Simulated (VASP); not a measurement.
# PIr2: single point with PBEsol

Crystal: PIr2.

```
P Ir
1.0
     0.00000    2.83942    2.83942
     2.83942    0.00000    2.83942
     2.83942    2.83942    0.00000
P Ir
1 2
Direct
  0.00000 0.00000 0.00000
  0.25000 0.25000 0.25000
  0.75000 0.75000 0.75000
```

- Program: VASP 6.6.1
- Task: single point
- Functional: PBEsol
- Potentials or basis: VASP PAW PBE potentials, release 64 (P, Ir)
- Cutoff: 520 eV
- k mesh: 9 × 9 × 9
- Occupations: gaussian, width 0.15 eV
- Spin: no spin polarisation
- Dipole correction: no
- Further INCAR settings: ALGO = Normal; EDIFF = 1e-07; NBANDS = 18

- Pressure: -18.9 GPa
- Band gap on the k mesh: none (metal or under the smearing width)

Levels at points of the mesh, in eV from the Fermi level:
| k point | band 8 | band 9 | band 10 | band 11 | band 12 | band 13 | band 14 | band 15 | band 16 | band 17 |
| --- | --- | --- | --- | --- | --- | --- | --- | --- | --- | --- |
| (0.00, 0.00, 0.00) | -0.48 | -0.48 | 0.25 | 1.42 | 1.42 | 4.10 | 4.10 | 4.10 | 4.82 | 4.82 |

It took 23 s on 1 thread of Intel(R) Xeon(R) Platinum 8375C CPU @ 2.90GHz (Ice Lake), on a shared host, peak memory 0.18 GiB.

Caveat: so large a pressure means that the cell lies far from this level's equilibrium, or that cutoff or potentials fall short; the potentials were made for another functional, which shifts forces and pressure. Spin-orbit coupling is left out, which matters for the levels of Ir.
